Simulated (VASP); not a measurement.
## TiS2: X-ray absorption with a core hole

What does the core hole do to the absorption edge in TiS2? The cell has space group P-3m1. The start is a cell from a database of measured crystal structures.

Main program and level: VASP 6.6.1; LDA, no spin polarisation; plane waves and PAW (S, Ti_sv, S), in the first sound run; inputs show where later runs differ.

The database entry behind the starting cell is an old determination (1949), so it need not match the best structure at ambient conditions.

## (1) Starting point

Symmetry: P-3m1, No. 164, trigonal system. Conventional cell: a = 3.412 Å, b = 3.412 Å, c = 5.695 Å, α = 90.00°, β = 90.00°, γ = 120.00°. Nearest to S lie 3 Ti at 2.43 Å. Nearest to Ti lie 6 S at 2.43 Å. Farther neighbours and most contacts between anions are not listed.

## (2) Supercell without a hole

The cell without a hole gives, with ICORELEVEL = 1, the Kohn-Sham core levels of the initial state. It is a supercell, which puts a hole 5.9 Å from its nearest image.

INCAR reads:

```
SYSTEM = TiS2
PREC = Accurate
ENCUT = 400
EDIFF = 1E-05
NELM = 100
ISMEAR = 0
SIGMA = 0.05
LREAL = .FALSE.
ALGO = Normal
GGA = CA
NBANDS = 45
LASPH = .TRUE.
LWAVE = .FALSE.
LCHARG = .FALSE.
KPAR = 8
ICORELEVEL = 1
```

POSCAR reads:

```
TiS2
1.0
    0.0000000000     -5.9097573554      0.0000000000
    5.1180000000     -2.9548786777      0.0000000000
   -1.7060000000      2.9548786777      5.6950000000
S Ti S
1 3 5
Direct
    0.5833333333      0.2500000000      0.7500000000
    0.6666666667      0.6666666667      0.0000000000
    0.3333333333      0.3333333333      0.0000000000
    0.0000000000      0.0000000000      0.0000000000
    0.2500000000      0.9166666667      0.7500000000
    0.9166666667      0.5833333334      0.7500000000
    0.4166666667      0.7500000000      0.2500000000
    0.0833333333      0.4166666666      0.2500000000
    0.7500000000      0.0833333333      0.2500000000
```

KPOINTS reads:

```
Automatic mesh
0
Gamma
4 4 4
0 0 0
```

The projector-augmented-wave data sets are S, Ti_sv and S (PBE family, release 64).

Run with:

```console
mpirun -np 8 vasp_std
```

The log of the run:

```text
[banner, memory and clock lines left out]
running    8 mpi-ranks, on    1 nodes
 distrk:  each k-point on    1 cores,    8 groups
 distr:  one band on    1 cores,    1 groups

 POSCAR found type information on POSCAR S TiS
 POSCAR found :  3 types and       9 ions
|                                                                             |
|           W    W    AA    RRRRR   N    N  II  N    N   GGGG   !!!           |
|           W    W   A  A   R    R  NN   N  II  NN   N  G    G  !!!           |
|           W    W  A    A  R    R  N N  N  II  N N  N  G       !!!           |
|           W WW W  AAAAAA  RRRRR   N  N N  II  N  N N  G  GGG   !            |
|           WW  WW  A    A  R   R   N   NN  II  N   NN  G    G                |
|           W    W  A    A  R    R  N    N  II  N    N   GGGG   !!!           |
|                                                                             |
|     For optimal performance we recommend to set                             |
|       NCORE = 2 up to number-of-cores-per-socket                            |
|     NCORE specifies how many cores store one orbital (NPAR=cpu/NCORE).      |
|     This setting can greatly improve the performance of VASP for DFT.       |
|     The default, NCORE=1 might be grossly inefficient on modern             |
|     multi-core architectures or massively parallel machines. Do your        |
|     Unfortunately you need to use the default for GW and RPA                |
|     calculations (for HF NCORE is supported but not extensively tested      |
|     yet).                                                                   |
|                                                                             |

|                                                                             |
|               ----> ADVICE to this user running VASP <----                  |
|                                                                             |
|     You enforced a specific xc type in the INCAR file but a different       |
|     [... a line on the potential file left out ...]
|     I HOPE YOU KNOW WHAT YOU ARE DOING!                                     |
|                                                                             |

 LDA part: xc-table for (Slater(with rela. corr.)+CA(PZ))
 , standard interpolation
 POSCAR, INCAR and KPOINTS ok, starting setup
 FFT: planning ... GRIDC
 FFT: planning ... GRID_SOFT
 FFT: planning ... GRID
 WAVECAR not read
 entering main loop
       N       E                     dE             d eps       ncg     rms          rms(c)
DAV:   1     0.751069002720E+03    0.75107E+03   -0.29353E+04  1260   0.137E+03
DAV:   2     0.430730797195E+02   -0.70800E+03   -0.68625E+03  1321   0.425E+02
DAV:   3    -0.681049446335E+02   -0.11118E+03   -0.10808E+03  1905   0.151E+02
DAV:   4    -0.768960424606E+02   -0.87911E+01   -0.87673E+01  1952   0.395E+01
DAV:   5    -0.773439037271E+02   -0.44786E+00   -0.44771E+00  1824   0.746E+00    0.249E+01
DAV:   6    -0.694535937903E+02    0.78903E+01   -0.11011E+02  1673   0.570E+01    0.183E+01
DAV:   7    -0.669462373226E+02    0.25074E+01   -0.52206E+01  1732   0.364E+01    0.864E+00
DAV:   8    -0.660148392631E+02    0.93140E+00   -0.67825E+00  1634   0.140E+01    0.377E+00
DAV:   9    -0.660587296705E+02   -0.43890E-01   -0.45560E-01  1867   0.277E+00    0.252E+00
DAV:  10    -0.660249468354E+02    0.33783E-01   -0.75522E-01  1658   0.470E+00    0.119E+00
DAV:  11    -0.660048089898E+02    0.20138E-01   -0.16193E-01  1669   0.211E+00    0.315E-01
DAV:  12    -0.660043022233E+02    0.50677E-03   -0.84430E-03  1529   0.504E-01    0.182E-01
DAV:  13    -0.660041765771E+02    0.12565E-03   -0.60484E-04  1684   0.133E-01    0.903E-02
DAV:  14    -0.660041851306E+02   -0.85535E-05   -0.30621E-05  1284   0.290E-02
   1 F= -.66004185E+02 E0= -.66002557E+02  d E =-.325608E-02
```

The job ended after 10 s (8 MPI ranks of Intel Xeon 6975P-C (Granite Rapids), shared host; peak memory 2.1 GiB).

The logs omit lines about the potential files and the build; timing stands in the text.

OUTCAR, selected parts (step 2):

```text
ion  position               nearest neighbor table
   1  0.583  0.250  0.750-   3 2.43   4 2.43   2 2.43
   2  0.667  0.667  0.000-   9 2.43   6 2.43   7 2.43   8 2.43   5 2.43   1 2.43
   3  0.333  0.333  0.000-   5 2.43   8 2.43   1 2.43   6 2.43   9 2.43   7 2.43
   4  0.000  0.000  0.000-   6 2.43   8 2.43   5 2.43   9 2.43   1 2.43   7 2.43
   5  0.250  0.917  0.750-   3 2.43   4 2.43   2 2.43
   6  0.917  0.583  0.750-   4 2.43   2 2.43   3 2.43
   7  0.417  0.750  0.250-   2 2.43   4 2.43   3 2.43
   8  0.083  0.417  0.250-   4 2.43   3 2.43   2 2.43
   9  0.750  0.083  0.250-   2 2.43   4 2.43   3 2.43

  LATTYP: Found a trigonal (rhomboedric) cell.
 ALAT       =     6.6388831139
 COS(alpha) =     0.6037956319

 Subroutine GETGRP returns: Found  3 space group operations
 (whereof  1 operations were pure point group operations)

The static configuration has the point symmetry C_1 .
 The point group associated with its full space group is C_3 .

 Found     14 irreducible k-points:

   k-points           NKPTS =     14   k-points in BZ     NKDIM =     14   number of bands    NBANDS=     45

   dimension x,y,z NGX =    40 NGY =   40 NGZ =   48
   dimension x,y,z NGXF=    80 NGYF=   80 NGZF=   96

   ENCUT  =  400.0 eV  29.40 Ry    5.42 a.u.   9.64  9.64 10.83*2*pi/ulx,y,z

   NELECT =      72.0000    total number of electrons

 k-points in reciprocal lattice and weights: Automatic mesh
   0.00000000  0.00000000  0.00000000       0.016
   0.25000000 -0.00000000 -0.00000000       0.094
   0.50000000 -0.00000000 -0.00000000       0.047
   0.25000000  0.25000000 -0.00000000       0.094
   0.50000000  0.25000000 -0.00000000       0.094
  -0.25000000  0.25000000 -0.25000000       0.094
  -0.25000000  0.25000000  0.00000000       0.094
   0.50000000  0.50000000 -0.00000000       0.047
   0.00000000  0.00000000  0.25000000       0.031
[...]
0.50000000  0.25000000  0.25000000       0.094
   0.00000000  0.00000000  0.50000000       0.016

 the core state eigenenergies are
   1-  1s  -2393.6327  2s   -199.8062  2p   -144.5689
   2-  1s  -4858.7167  2s   -527.2663  2p   -434.5616
   3-  1s  -4858.7167  2s   -527.2663  2p   -434.5616
   4-  1s  -4858.7167  2s   -527.2663  2p   -434.5616
   5-  1s  -2393.6326  2s   -199.8061  2p   -144.5688
   6-  1s  -2393.6328  2s   -199.8062  2p   -144.5689
   7-  1s  -2393.6326  2s   -199.8061  2p   -144.5688
   8-  1s  -2393.6326  2s   -199.8061  2p   -144.5688
   9-  1s  -2393.6326  2s   -199.8061  2p   -144.5688

 E-fermi :   5.2290

 k-point     1 :       0.0000    0.0000    0.0000
  band No.  band energies     occupation
    ...
     30       2.9197      2.00000
     31       2.9197      2.00000
     32       2.9197      2.00000
     33       2.9197      2.00000
     34       5.2090      1.42789
     35       5.3073      0.02673
     36       5.3073      0.02673
     37       5.6334      0.00000
     38       5.6334      0.00000
     39       6.0288      0.00000
    ...

 k-point     2 :       0.2500   -0.0000   -0.0000
  band No.  band energies     occupation
    ...
     32       3.3758      2.00000
     33       3.5307      2.00000
     34       3.8207      2.00000
     35       4.3433      2.00000
     36       4.9826      2.00000
     37       5.7624      0.00000
     38       5.8612      0.00000
     39       6.1353      0.00000
     40       6.2498      0.00000
     41       6.5079      0.00000
    ...

 k-point     3 :       0.5000   -0.0000   -0.0000
  band No.  band energies     occupation
    ...
     33       3.9766      2.00000
     34       3.9805      2.00000
     35       4.2194      2.00000
     36       4.2194      2.00000
     37       5.0772      1.99998
     38       5.8748      0.00000
     39       5.8748      0.00000
     40       6.5736      0.00000
     41       6.5736      0.00000
     42       6.6546      0.00000
    ...

  Total       -7.4217880     -7.4217880     -5.6156165      0.0000001      0.0000000     -0.0000000
  in kB      -69.0327965    -69.0327965    -52.2329268      0.0000007      0.0000000     -0.0000000
  external PRESSURE =     -63.4328399 kB  Pullay stress =       0.0000000 kB

  energy-cutoff  :      400.00
  volume of cell :      172.25
      direct lattice vectors                 reciprocal lattice vectors
     0.000000000 -5.909757355  0.000000000    -0.097694412 -0.169211685  0.058530875
     5.118000000 -2.954878678  0.000000000     0.195388824  0.000000000  0.058530875
    -1.706000000  2.954878678  5.695000000     0.000000000  0.000000000  0.175592625

 POSITION                                       TOTAL-FORCE (eV/Angst)
 -----------------------------------------------------------------------------------
      0.00000     -1.96992      4.27125         0.000000      0.000000      0.368900
      3.41200     -5.90976      0.00000         0.000071     -0.000017      0.000002
      1.70600     -2.95488      0.00000        -0.000021      0.000071      0.000002
      0.00000      0.00000      0.00000        -0.000051     -0.000053      0.000002
      3.41200     -1.96992      4.27125         0.000000     -0.000000      0.368783
      1.70600     -4.92480      4.27125         0.000000     -0.000000      0.368854
      3.41200     -3.93984      1.42375        -0.000023      0.000017     -0.368848
      1.70600     -0.98496      1.42375         0.000026      0.000011     -0.368848
     -0.00000     -3.93984      1.42375        -0.000004     -0.000028     -0.368848
 -----------------------------------------------------------------------------------
    total drift:                               -0.000000      0.000002      0.000017

  FREE ENERGIE OF THE ION-ELECTRON SYSTEM (eV)
  ---------------------------------------------------
  free  energy   TOTEN  =       -66.0041851306 eV

  energy  without entropy=      -66.0009290531  energy(sigma->0) =      -66.00255709

[... 3 further parts left out ...]
```

This run has no spin polarisation, although Ti can carry a moment. The k-mesh is coarse for a metal. These are scalar-relativistic Kohn-Sham levels of the ground state, with no core hole, so they are not binding energies. The PAW data sets were made with PBE, though LDA sets exist; this is a small mismatch.

This step gave:

```
free energy (TOTEN)     : -66.0042 eV
energy at zero smearing : -66.0026 eV
Fermi energy            : 5.229 eV
pressure                : -6.343 GPa
```

The two shallowest core shells, for the first atom of each element alone. Core levels, by row:

```
atom  shell  level below the Fermi level (eV)
  S1     2s                               205
  S1     2p                             149.8
 Ti2     2s                             532.5
 Ti2     2p                             439.8
```

## (3) K edge, Wyckoff site S d, full hole, excited electron kept

This step: supercell core-hole method, LDA, full hole, excited electron kept, no spin polarisation; plane waves and PAW (S, Ti_sv, S) (VASP 6.6.1).

One core electron of the first atom, a species of its own in POSCAR, is moved to the lowest empty state, so the cell stays neutral. NBANDS covers the range above the edge.

INCAR reads:

```
SYSTEM = TiS2
PREC = Accurate
ENCUT = 400
EDIFF = 1E-06
NELM = 100
ISMEAR = 0
SIGMA = 0.05
LREAL = .FALSE.
ALGO = Normal
GGA = CA
NBANDS = 136
LASPH = .TRUE.
LWAVE = .FALSE.
LCHARG = .FALSE.
KPAR = 8
ICORELEVEL = 2
CLNT = 1
CLN = 1
CLL = 0
CLZ = 1
CH_LSPEC = .TRUE.
CH_NEDOS = 1500
CH_SIGMA = 1
```

POSCAR is that of step 2.

KPOINTS is that of step 2.

Run with:

```console
mpirun -np 8 vasp_std
```

The log of the run:

```text
[banner, memory and clock lines left out]
running    8 mpi-ranks, on    1 nodes
 distrk:  each k-point on    1 cores,    8 groups
 distr:  one band on    1 cores,    1 groups

 POSCAR found type information on POSCAR S TiS
 POSCAR found :  3 types and       9 ions
 [... a notice as in an earlier step ...]

 [... a notice as in an earlier step ...]

 LDA part: xc-table for (Slater(with rela. corr.)+CA(PZ))
 , standard interpolation
 POSCAR, INCAR and KPOINTS ok, starting setup
 FFT: planning ... GRIDC
 FFT: planning ... GRID_SOFT
 FFT: planning ... GRID
 WAVECAR not read
 entering main loop
       N       E                     dE             d eps       ncg     rms          rms(c)
DAV:   1     0.689863304525E+03    0.68986E+03   -0.20298E+04  3808   0.457E+02
DAV:   2     0.152916525544E+02   -0.67457E+03   -0.61672E+03  3992   0.164E+02
DAV:   3    -0.703365744374E+02   -0.85628E+02   -0.81781E+02  4672   0.617E+01
DAV:   4    -0.749575879318E+02   -0.46210E+01   -0.44875E+01  4976   0.125E+01
DAV:   5    -0.750673256568E+02   -0.10974E+00   -0.10967E+00  4552   0.210E+00    0.296E+02
DAV:   6    -0.587617189770E+02    0.16306E+02   -0.13508E+01  5104   0.200E+01    0.821E+01
DAV:   7    -0.670260730006E+02   -0.82644E+01   -0.42034E+01  4848   0.235E+01    0.420E+01
DAV:   8    -0.558196028717E+02    0.11206E+02   -0.33443E+00  4768   0.107E+01    0.342E+01
DAV:   9    -0.554258246602E+02    0.39378E+00   -0.17364E+00  5512   0.391E+00    0.205E+01
DAV:  10    -0.554619921191E+02   -0.36167E-01   -0.86474E-01  4688   0.352E+00    0.490E+00
DAV:  11    -0.555081453414E+02   -0.46153E-01   -0.69419E-01  4568   0.311E+00    0.123E+01
DAV:  12    -0.553200363104E+02    0.18811E+00   -0.22644E-01  4552   0.170E+00    0.196E+00
DAV:  13    -0.553209484984E+02   -0.91219E-03   -0.11399E-02  4864   0.258E-01    0.179E+00
DAV:  14    -0.553217018739E+02   -0.75338E-03   -0.49396E-04  5072   0.472E-02    0.189E+00
DAV:  15    -0.553206374247E+02    0.10644E-02   -0.17173E-03  4648   0.158E-01    0.976E-02
DAV:  16    -0.553206600055E+02   -0.22581E-04   -0.15331E-04  4440   0.215E-02    0.262E-01
DAV:  17    -0.553206354632E+02    0.24542E-04   -0.50004E-05  4624   0.252E-02    0.213E-02
DAV:  18    -0.553206361884E+02   -0.72519E-06   -0.39836E-06  4232   0.422E-03
   1 F= -.55320636E+02 E0= -.55317442E+02  d E =-.638825E-02
 Starting Core_Hole_Spec
 Ending Core_Hole_Spec
```

It took 29 s on 8 MPI ranks; peak memory 2.6 GiB; 3.8 min of CPU time.

From OUTCAR (step 3):

```text
 Found     14 irreducible k-points:

   k-points           NKPTS =     14   k-points in BZ     NKDIM =     14   number of bands    NBANDS=    136

   NELECT =      73.0000    total number of electrons

 the core state eigenenergies are
   1-  1s  -2594.0544  2s   -239.2848  2p   -189.7948
   2-  1s  -4858.6820  2s   -527.1877  2p   -434.4871
   3-  1s  -4858.6820  2s   -527.1877  2p   -434.4871
   4-  1s  -4858.6820  2s   -527.1877  2p   -434.4871
   5-  1s  -2393.5586  2s   -199.7420  2p   -144.5036
   6-  1s  -2393.5571  2s   -199.7406  2p   -144.5022
   7-  1s  -2393.5842  2s   -199.7555  2p   -144.5183
   8-  1s  -2393.5842  2s   -199.7555  2p   -144.5183
   9-  1s  -2393.5842  2s   -199.7555  2p   -144.5183

 E-fermi :   5.4522

 k-point     1 :       0.0000    0.0000    0.0000
  band No.  band energies     occupation
    ...
     32       2.8917      2.00000
     33       2.9558      2.00000
     34       4.8036      2.00000
     35       4.8483      2.00000
     36       4.8483      2.00000
     37       5.6458      0.00000
     38       5.6458      0.00000
     39       6.0316      0.00000
     40       6.3084      0.00000
     41       6.3084      0.00000
    ...

 k-point     2 :       0.2500   -0.0000   -0.0000
  band No.  band energies     occupation
    ...
     32       3.2046      2.00000
     33       3.3768      2.00000
     34       3.6017      2.00000
     35       4.1463      2.00000
     36       4.6352      2.00000
     37       5.7105      0.00000
     38       5.8461      0.00000
     39       6.0466      0.00000
     40       6.1194      0.00000
     41       6.4067      0.00000
    ...

  Total       -7.1639070     -7.1639070     -4.3816667     -0.0000003     -0.0000000     -0.0000000
  in kB      -66.6341496    -66.6341496    -40.7555036     -0.0000029     -0.0000000     -0.0000000
  external PRESSURE =     -58.0079343 kB  Pullay stress =       0.0000000 kB

 POSITION                                       TOTAL-FORCE (eV/Angst)
 -----------------------------------------------------------------------------------
      0.00000     -1.96992      4.27125        -0.000000     -0.000000     -0.308253
      3.41200     -5.90976      0.00000         0.952990     -0.557262      0.438675
      1.70600     -2.95488      0.00000         0.006108      1.103944      0.438675
      0.00000      0.00000      0.00000        -0.959098     -0.546682      0.438675
      3.41200     -1.96992      4.27125         0.000000     -0.000000      0.335840
      1.70600     -4.92480      4.27125         0.000000     -0.000000      0.331873
      3.41200     -3.93984      1.42375         0.024780      0.055557     -0.558495
      1.70600     -0.98496      1.42375         0.035723     -0.049239     -0.558495
     -0.00000     -3.93984      1.42375        -0.060504     -0.006318     -0.558495
 -----------------------------------------------------------------------------------
    total drift:                               -0.000001      0.000003      0.001034

  FREE ENERGIE OF THE ION-ELECTRON SYSTEM (eV)
  ---------------------------------------------------
  free  energy   TOTEN  =       -55.3206361884 eV

  energy  without entropy=      -55.3142479413  energy(sigma->0) =      -55.31744206

[... 8 parts as in an earlier step ...]

[... 4 further parts left out ...]
```

This step gave:

- free energy (TOTEN): -55.3206 eV
- energy at zero smearing: -55.3174 eV
- Fermi energy: 5.452 eV
- pressure: -5.801 GPa

Smoothed further by a Gaussian, to a width of roughly 2 to 2.4 eV in all; heights scale with one over the cell volume; the energy axis is the program's own, and the fall at its high end is where NBANDS ends. Table of imaginary dielectric function times 10^5 by photon energy; read off at these points:

```
photon energy (eV)      xx      zz
            2408.0  3.5e-4  5.9e-4
            2410.0  0.0629  0.0684
            2412.0   0.507   0.432
            2413.6   0.708   0.638
            2414.0   0.691   0.646
            2416.0   0.158   0.224
            2418.0   0.379   0.457
            2420.0   0.841   0.770
            2420.7   0.883   0.793
            2422.0   0.819   0.748
            2424.0   0.532   0.503
            2426.0   0.395   0.355
            2428.0   0.415   0.460
            2430.0   0.464   0.532
            2432.0   0.598   0.573
            2432.3   0.604   0.574
            2434.0   0.536   0.501
            2436.0   0.388   0.404
            2438.0   0.427   0.394
            2440.0   0.441   0.392
            2442.0   0.279   0.309
            2444.0  0.0394  0.0525
            2446.0  3.7e-4  4.3e-4
            2448.0       0       0
```

The smoothed xx curve reaches a tenth of its top at about 2410 eV.

[end of part 1 of 2]

[Lines on the potential files, build, host, timing and source positions are cut from VASP's logs without a mark.]

[Logs are printed without paths, hosts, clocks, repeated set-up lines and the standing remarks that a program may print on its own settings, such as how far it seeks lower states.]

[Hosts, paths, dates, database ids (printed as entryN), source tags and the programs' standing remarks are cut or masked in the printed files.]
